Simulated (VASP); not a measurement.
Write the native input for VASP 6.6.1 that does the following.

```yaml
Task: single point
Functional: PBE
Potentials_or_basis: VASP PAW PBE potentials, release 64 (B, Pd, Ir)
Cutoff: 520 eV
k_mesh: 3 × 3 × 3
Occupations: fermi-dirac, width 0.1 eV
Spin: no spin polarisation
Dipole_correction: no
Further_INCAR_settings: ALGO = Normal; EDIFF = 1e-06; NBANDS = 50
```

The structure of B4Ir4Pd3 (a cell with a defect) lies in POSCAR:

```
B4Ir4Pd3
1.0
    0.0000000000      4.4244870000      3.3399300000
    0.0000000000     -4.4244870000      3.3399300000
    5.1105330000      0.0000000000     -3.3399300000
B Pd Ir
4 3 4
Direct
    0.7021767694      0.3197652039      0.9727738770
    0.3419280008      0.7212248549      0.0239951488
    0.4664225952      0.5945592583      0.5239801798
    0.0577198815      0.9472399547      0.4805862715
    0.8669535376      0.5324668502      0.7292255035
    0.8131368167      0.1364710247      0.2661710628
    0.9008475738      0.0572525988      0.7882085880
    0.6459035074      0.6185457595      0.2661861297
    0.3521799521      0.3838355994      0.7294845763
    0.1358178006      0.6206703949      0.2382258367
    0.3741141488      0.9036998386      0.7694518360
```

The input as run:

INCAR

```
SYSTEM = B4Ir4Pd3
PREC     = Accurate       ! precision mode
ENCUT    = 520            ! plane-wave cutoff, eV
EDIFF    = 1E-6           ! SCF threshold, eV
ISMEAR   = -1             ! smearing method
SIGMA    = 0.1            ! smearing width, eV
LREAL    = .False.        ! projectors in reciprocal space
LASPH    = .True.         ! aspherical terms in the spheres
NELM     = 100            ! most SCF steps
ALGO     = Normal         ! electronic algorithm
ISIF     = 2              ! what is computed and relaxed
LWAVE    = .False.        ! write WAVECAR
LCHARG   = .False.        ! write CHGCAR
GGA      = PE             ! functional
NBANDS   = 50             ! bands
```

KPOINTS

```
Automatic mesh
0
Gamma
  3 3 3
  0 0 0
```

Potentials or basis: VASP PAW PBE potentials, release 64 (B, Pd, Ir).

The run is started by

```bash
$ cat potpaw_PBE.64/B/POTCAR potpaw_PBE.64/Pd/POTCAR potpaw_PBE.64/Ir/POTCAR > POTCAR
$ mpirun -np 1 vasp_std > vasp.out
```

Results of the run:

The pressure is -5.5 GPa. The largest force is 0.041 eV/Å and the band gap on the k mesh is none (metal or under the smearing width).

Caveat: the k mesh is coarse (spacing up to 0.44 Å⁻¹), so the values aren't converged.

It took 2.8 min on 1 thread of Intel(R) Xeon(R) Platinum 8488C (Sapphire Rapids), with other jobs on the host, peak memory 0.32 GiB.
